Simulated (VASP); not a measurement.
# CaNi2 (Fd-3m) in VASP: notebook

Aim: see how the results for CaNi2 move with the level of theory and the settings. Levels: LDA, PBEsol+D3(BJ), PBEsol. Tasks: single point.

Program: VASP 6.6.1. These are calculated values, not measurements. Logs are shortened: lines on timing, memory, paths and dates and some standing lists are left out, and cuts for length are marked.

## Step 1: The cell of the first run

It takes space group Fd-3m (No. 227, cubic). The conventional cell has a = 6.968 Å, b = 6.968 Å, c = 6.968 Å, α = 90.00°, β = 90.00°, γ = 90.00°. Ca (site symmetry -43m) has 12 Ni at 2.89 Å and 4 Ca at 3.02 Å within 3.8 Å. Ni (site symmetry -3m) has 6 Ni at 2.46 Å and 6 Ca at 2.89 Å within 3.3 Å.

## Step 2: Single point, LDA, collinear spin, ferromagnetic start

INCAR reads:

```
ALGO = Normal
EDIFF = 1E-6
ENCUT = 520
ISIF = 2
ISMEAR = -1
ISPIN = 2
LASPH = True
LCHARG = False
LMAXMIX = 4
LORBIT = 11
LREAL = False
LWAVE = False
MAGMOM = 0 0 2 2 2 2
NBANDS = 43
NELM = 150
PREC = Accurate
SIGMA = 0.15
```

KPOINTS reads:

```
k-points
0
Gamma
  6 6 6
```

POSCAR reads:

```
CaNi2
1.0
    0.0000000000      3.4840899358      3.4840899358
    3.4840899358      0.0000000000      3.4840899358
    3.4840899358      3.4840899358      0.0000000000
Ca Ni
2 4
Direct
    0.0000000000      0.0000000000      0.0000000000
    0.2500000000      0.2500000000      0.2500000000
    0.6250000000      0.6250000000      0.6250000000
    0.1250000000      0.6250000000      0.6250000000
    0.6250000000      0.1250000000      0.6250000000
    0.6250000000      0.6250000000      0.1250000000
```

Potentials or basis: VASP PAW LDA potentials, release 64 (Ca_sv, Ni).

On the command line:

```bash
$ cat potpaw_LDA.64/Ca_sv/POTCAR potpaw_LDA.64/Ni/POTCAR > POTCAR
$ mpirun -np 1 vasp_std > vasp.out
```

OUTCAR:

```text
EDIFF = 1E-6
   ENCUT = 520
   ISIF = 2
   ISMEAR = -1
   ISPIN = 2
   LASPH = True
   LORBIT = 11
   LREAL = False
   NELM = 150
   PREC = Accurate

 ion  position               nearest neighbor table
   1  0.000  0.000  0.000-   3 2.89   5 2.89   6 2.89   3 2.89   4 2.89   6 2.89   3 2.89   4 2.89
                             5 2.89   4 2.89   5 2.89   6 2.89   2 3.02   2 3.02   2 3.02   2 3.02
   2  0.250  0.250  0.250-   4 2.89   5 2.89   6 2.89   3 2.89   4 2.89   5 2.89   3 2.89   4 2.89
                             6 2.89   3 2.89   5 2.89   6 2.89   1 3.02   1 3.02   1 3.02   1 3.02
   3  0.625  0.625  0.625-   4 2.46   5 2.46   6 2.46   6 2.46   5 2.46   4 2.46   1 2.89   2 2.89
                             1 2.89   2 2.89   1 2.89   2 2.89
   4  0.125  0.625  0.625-   3 2.46   6 2.46   5 2.46   3 2.46   5 2.46   6 2.46   2 2.89   1 2.89
                             1 2.89   2 2.89   2 2.89   1 2.89
   5  0.625  0.125  0.625-   3 2.46   6 2.46   3 2.46   4 2.46   6 2.46   4 2.46   2 2.89   1 2.89
                             2 2.89   2 2.89   1 2.89   1 2.89
   6  0.625  0.625  0.125-   3 2.46   3 2.46   4 2.46   5 2.46   5 2.46   4 2.46   1 2.89   2 2.89
                             1 2.89   2 2.89   1 2.89   2 2.89

  LATTYP: Found a face centered cubic cell.
 ALAT       =     6.9681798716

  Lattice vectors:

 A1 = (   0.0000000000,   3.4840899358,   3.4840899358)
 A2 = (   3.4840899358,   0.0000000000,   3.4840899358)
 A3 = (   3.4840899358,   3.4840899358,   0.0000000000)

Analysis of symmetry for initial positions (statically):
=====================================================================
 Subroutine PRICEL returns:
 Original cell was already a primitive cell.

 Routine SETGRP: Setting up the symmetry group for a
 face centered cubic supercell.

 Subroutine GETGRP returns: Found 48 space group operations
 (whereof 24 operations were pure point group operations)
 out of a pool of 48 trial point group operations.

The static configuration has the point symmetry T_d .
 The point group associated with its full space group is O_h .

Analysis of symmetry for dynamics (positions and initial velocities):
=====================================================================
 Subroutine PRICEL returns:
 Original cell was already a primitive cell.

 Routine SETGRP: Setting up the symmetry group for a
 face centered cubic supercell.

 Subroutine GETGRP returns: Found 48 space group operations
 (whereof 24 operations were pure point group operations)
 out of a pool of 48 trial point group operations.

The dynamic configuration has the point symmetry T_d .
 The point group associated with its full space group is O_h .

Analysis of structural, dynamic, and magnetic symmetry:
=====================================================================
 Subroutine PRICEL returns:
 Original cell was already a primitive cell.

 Routine SETGRP: Setting up the symmetry group for a
 face centered cubic supercell.

 Subroutine GETGRP returns: Found 48 space group operations
 (whereof 24 operations were pure point group operations)
 out of a pool of 48 trial point group operations.

The overall configuration has the point symmetry T_d .
 The point group associated with its full space group is O_h .

 Subroutine INISYM returns: Found 48 space group operations
 (whereof 24 operations are pure point group operations),
 and found     1 'primitive' translations

----------------------------------------------------------------------------------------

                                     Primitive cell

  volume of cell :      84.5859

  direct lattice vectors                    reciprocal lattice vectors
     0.000000000  3.484089936  3.484089936    -0.143509499  0.143509499  0.143509499
     3.484089936  0.000000000  3.484089936     0.143509499 -0.143509499  0.143509499
     3.484089936  3.484089936  0.000000000     0.143509499  0.143509499 -0.143509499

  length of vectors
     4.927247240  4.927247240  4.927247240     0.248565743  0.248565743  0.248565743

  position of ions in fractional coordinates (direct lattice)
     0.000000000  0.000000000  0.000000000
     0.250000000  0.250000000  0.250000000
     0.625000000  0.625000000  0.625000000
[... 46 lines left out ...]
  0.333333  0.166667  0.000000     24.000000
[... 8 lines left out ...]
 -0.333333  0.333333  0.166667     24.000000
 -0.333333  0.500000  0.166667     12.000000
   k-points           NKPTS =     16   k-points in BZ     NKDIM =     16   number of bands    NBANDS=     43
   number of dos      NEDOS =    301   number of ions     NIONS =      6
   total plane-waves  NPLWV =  64000
   dimension x,y,z NGX =    40 NGY =   40 NGZ =   40
   dimension x,y,z NGXF=    80 NGYF=   80 NGZF=   80
   ions per type =               2   4
   NGX,Y,Z   is equivalent  to a cutoff of  13.50, 13.50, 13.50 a.u.
   NGXF,Y,Z  is equivalent  to a cutoff of  26.99, 26.99, 26.99 a.u.
 SYSTEM =  unknown system
   PREC   = accura    normal or accurate (medium, high low for compatibility)
   ISTART =      0    job   : 0-new  1-cont  2-samecut
   ICHARG =      2    charge: 1-file 2-atom 10-const
   ISPIN  =      2    spin polarized calculation?
   LNONCOLLINEAR =      F non collinear calculations
   LSORBIT =      F    spin-orbit coupling
   LASPH  =      T    aspherical Exc in radial PAW
   ENCUT  =  520.0 eV  38.22 Ry    6.18 a.u.   9.16  9.16  9.16*2*pi/ulx,y,z
   NELM   =    150;   NELMIN=  2; NELMDL= -5     # of ELM steps
   EDIFF  = 0.1E-05   stopping-criterion for ELM
   LREAL  =      F    real-space projection
   EDIFFG = 0.1E-04   stopping-criterion for IOM
   NSW    =      0    number of steps for IOM
   IBRION =     -1    ionic relax: 0-MD 1-quasi-New 2-CG
   NFREE  =      0    steps in history (QN), initial steepest desc. (CG)
   ISIF   =      2    stress and relaxation
   ISYM   =      2    0-nonsym 1-usesym 2-fastsym
   POTIM  = 0.5000    time-step for ionic-motion
   TEBEG  =    0.0;   TEEND  =   0.0 temperature during run
   PSTRESS=    0.0 pullay stress
   NELECT =      60.0000    total number of electrons
   NUPDOWN=      -1.0000    fix difference up-down
   EMIN   =  10.00;   EMAX   =-10.00  energy-range for DOS
   EFERMI =   0.00;   METHOD = LEGACY
   ISMEAR =    -1;   SIGMA  =   0.15  broadening in eV -4-tet -1-fermi 0-gaus
   EFERMI_NEDOS =   21; number of points for ismear=-14 and -15
   IALGO  =     38    algorithm
   IMIX   =      4    mixing-type and parameters
     AMIX     =   0.40;   BMIX     =  1.00
     AMIX_MAG =   1.60;   BMIX_MAG =  1.00
  volume/ion in A,a.u.               =      14.10        95.14
  Fermi-wavevector in a.u.,A,eV,Ry     =   1.460021  2.759040 29.003029  2.131663
  Thomas-Fermi vector in A             =   2.576520
   LORBIT       =     11    0 simple, 1 ext, 2 COOP (PROOUT), +10 PAW based schemes
   GGA     = CA    functional components
   LHFCALC =     F    Hartree Fock is set to
   AEXX    =    0.0000 exact exchange contribution
   IVDW    =     0    specifies the selected vdW correction
   LEPSILON=     F    determine dielectric tensor
   LRPA    =     F    only Hartree local field effects (RPA)
 spin polarized calculation
  energy-cutoff  :      520.00
  volume of cell :       84.59
 maximum number of plane-waves:      2301
 NGX is ok and might be reduce to    40
   NGX = 19   NGY = 19   NGZ = 19

 number of electron      60.0000012 magnetization       0.0009950

 Free energy of the ion-electron system (eV)
  ---------------------------------------------------
  ext. energy  EPLUGINS =         0.00000000
  ---------------------------------------------------
  free energy    TOTEN  =       -32.33160386 eV

  energy without entropy =      -31.98792006  energy(sigma->0) =      -32.15976196

 E-fermi :   6.9674     XC(G=0): -12.2043

 val. band max:        6.8749448478   @ k =  -0.3333   0.3333   0.0000
 cond. band min:       6.9805583722   @ k =  -0.1667   0.1667   0.0000
 fundamental gap:      0.1056135244
 Fermi energy:         6.9674247797

 spin component 1

 k-point     1 :       0.0000    0.0000    0.0000
  band No.  band energies     occupation
      1     -32.6546      1.00000
      2     -32.4206      1.00000
      3     -14.2074      1.00000
      4     -14.2074      1.00000
      5     -14.2074      1.00000
      6     -13.7773      1.00000
[... 709 lines left out ...]
     41      12.6022      0.00000
     42      12.6022      0.00000
 Fermi energy:         6.9674247797

 spin component 2

 k-point     1 :       0.0000    0.0000    0.0000
  band No.  band energies     occupation
      1     -32.6546      1.00000
      2     -32.4206      1.00000
      3     -14.2074      1.00000
      4     -14.2074      1.00000
      5     -14.2074      1.00000
      6     -13.7773      1.00000
[... 709 lines left out ...]
     41      12.6021      0.00000
     42      12.6021      0.00000
 [bands above 42 left out]

------------------------ aborting loop because EDIFF is reached ----------------------------------------

  FORCE on cell =-STRESS in cart. coord.  units (eV):
  Direction    XX          YY          ZZ          XY          YZ          ZX
  --------------------------------------------------------------------------------------
  -------------------------------------------------------------------------------------
  Total        0.2158093      0.2158093      0.2158093     -0.0000000      0.0000000      0.0000000
  in kB        4.0877348      4.0877348      4.0877348     -0.0000000      0.0000000      0.0000000
  external PRESSURE =       4.0877348 kB  Pullay stress =       0.0000000 kB

 VOLUME and BASIS-vectors are now :
 -----------------------------------------------------------------------------
  energy-cutoff  :      520.00
  volume of cell :       84.59
      direct lattice vectors                 reciprocal lattice vectors
     0.000000000  3.484089936  3.484089936    -0.143509499  0.143509499  0.143509499
     3.484089936  0.000000000  3.484089936     0.143509499 -0.143509499  0.143509499
     3.484089936  3.484089936  0.000000000     0.143509499  0.143509499 -0.143509499

 POSITION                                       TOTAL-FORCE (eV/Angst)
 -----------------------------------------------------------------------------------
      0.00000      0.00000      0.00000        -0.000000     -0.000000     -0.000000
      1.74204      1.74204      1.74204         0.000000      0.000000      0.000000
      4.35511      4.35511      4.35511        -0.000000      0.000000     -0.000000
      4.35511      2.61307      2.61307        -0.000000      0.000000     -0.000000
      2.61307      4.35511      2.61307        -0.000000      0.000000     -0.000000
      2.61307      2.61307      4.35511        -0.000000      0.000000     -0.000000
 -----------------------------------------------------------------------------------
    total drift:                                0.000000      0.000000      0.000000

  FREE ENERGIE OF THE ION-ELECTRON SYSTEM (eV)
  ---------------------------------------------------
  free  energy   TOTEN  =       -32.3316038553 eV

  energy  without entropy=      -31.9879200591  energy(sigma->0) =      -32.15976196

 total charge

# of ion       s       p       d       tot
------------------------------------------
    1        2.085   5.854   0.397   8.336
    2        2.085   5.854   0.397   8.336
    3        0.558   0.415   8.382   9.355
    4        0.558   0.415   8.382   9.355
    5        0.558   0.415   8.382   9.355
    6        0.558   0.415   8.382   9.355
--------------------------------------------------
tot          6.403  13.368  34.322  54.093

 magnetization (x)

# of ion       s       p       d       tot
------------------------------------------
    1       -0.000  -0.000  -0.000  -0.000
    2       -0.000  -0.000  -0.000  -0.000
    3       -0.000  -0.000   0.000   0.000
    4       -0.000  -0.000   0.000   0.000
    5       -0.000  -0.000   0.000   0.000
    6       -0.000  -0.000   0.000   0.000
--------------------------------------------------
tot         -0.000  -0.000   0.001   0.001
```

Wall time 2.1 min (1 thread of Intel Xeon Platinum 8488C (Sapphire Rapids), shared host); peak memory 0.26 GiB.

What came out:

- Free energy: -32.3316 eV
- Pressure: 0.4 GPa
- Band gap on the k mesh: zero (filled and empty bands overlap)
- Net moment: 0.00 μB per cell
- Valence electrons inside the program's atomic spheres: Ca 8.34; Ni 9.36

Levels at points of the mesh, in eV from the Fermi level:
Spin up:
| k point | band 28 | band 29 | band 30 | band 31 | band 32 | band 33 |
| --- | --- | --- | --- | --- | --- | --- |
| (0.00, 0.00, 0.00) | 0.12 | 0.12 | 0.38 | 0.38 | 0.67 | 0.67 |
| (0.50, 0.00, 0.00) | -0.71 | -0.71 | 0.12 | 1.25 | 1.76 | 1.76 |
| (0.50, 0.50, 0.00) | -0.82 | -0.77 | -0.77 | 0.74 | 0.74 | 1.78 |
Spin down:
| k point | band 28 | band 29 | band 30 | band 31 | band 32 | band 33 |
| --- | --- | --- | --- | --- | --- | --- |
| (0.00, 0.00, 0.00) | 0.12 | 0.12 | 0.38 | 0.38 | 0.67 | 0.67 |
| (0.50, 0.00, 0.00) | -0.71 | -0.71 | 0.12 | 1.25 | 1.76 | 1.76 |
| (0.50, 0.50, 0.00) | -0.82 | -0.77 | -0.77 | 0.74 | 0.74 | 1.78 |

Caveat: the starting moments collapsed, and a magnetic state may lie lower.

(Continued in part 2 of 2.)
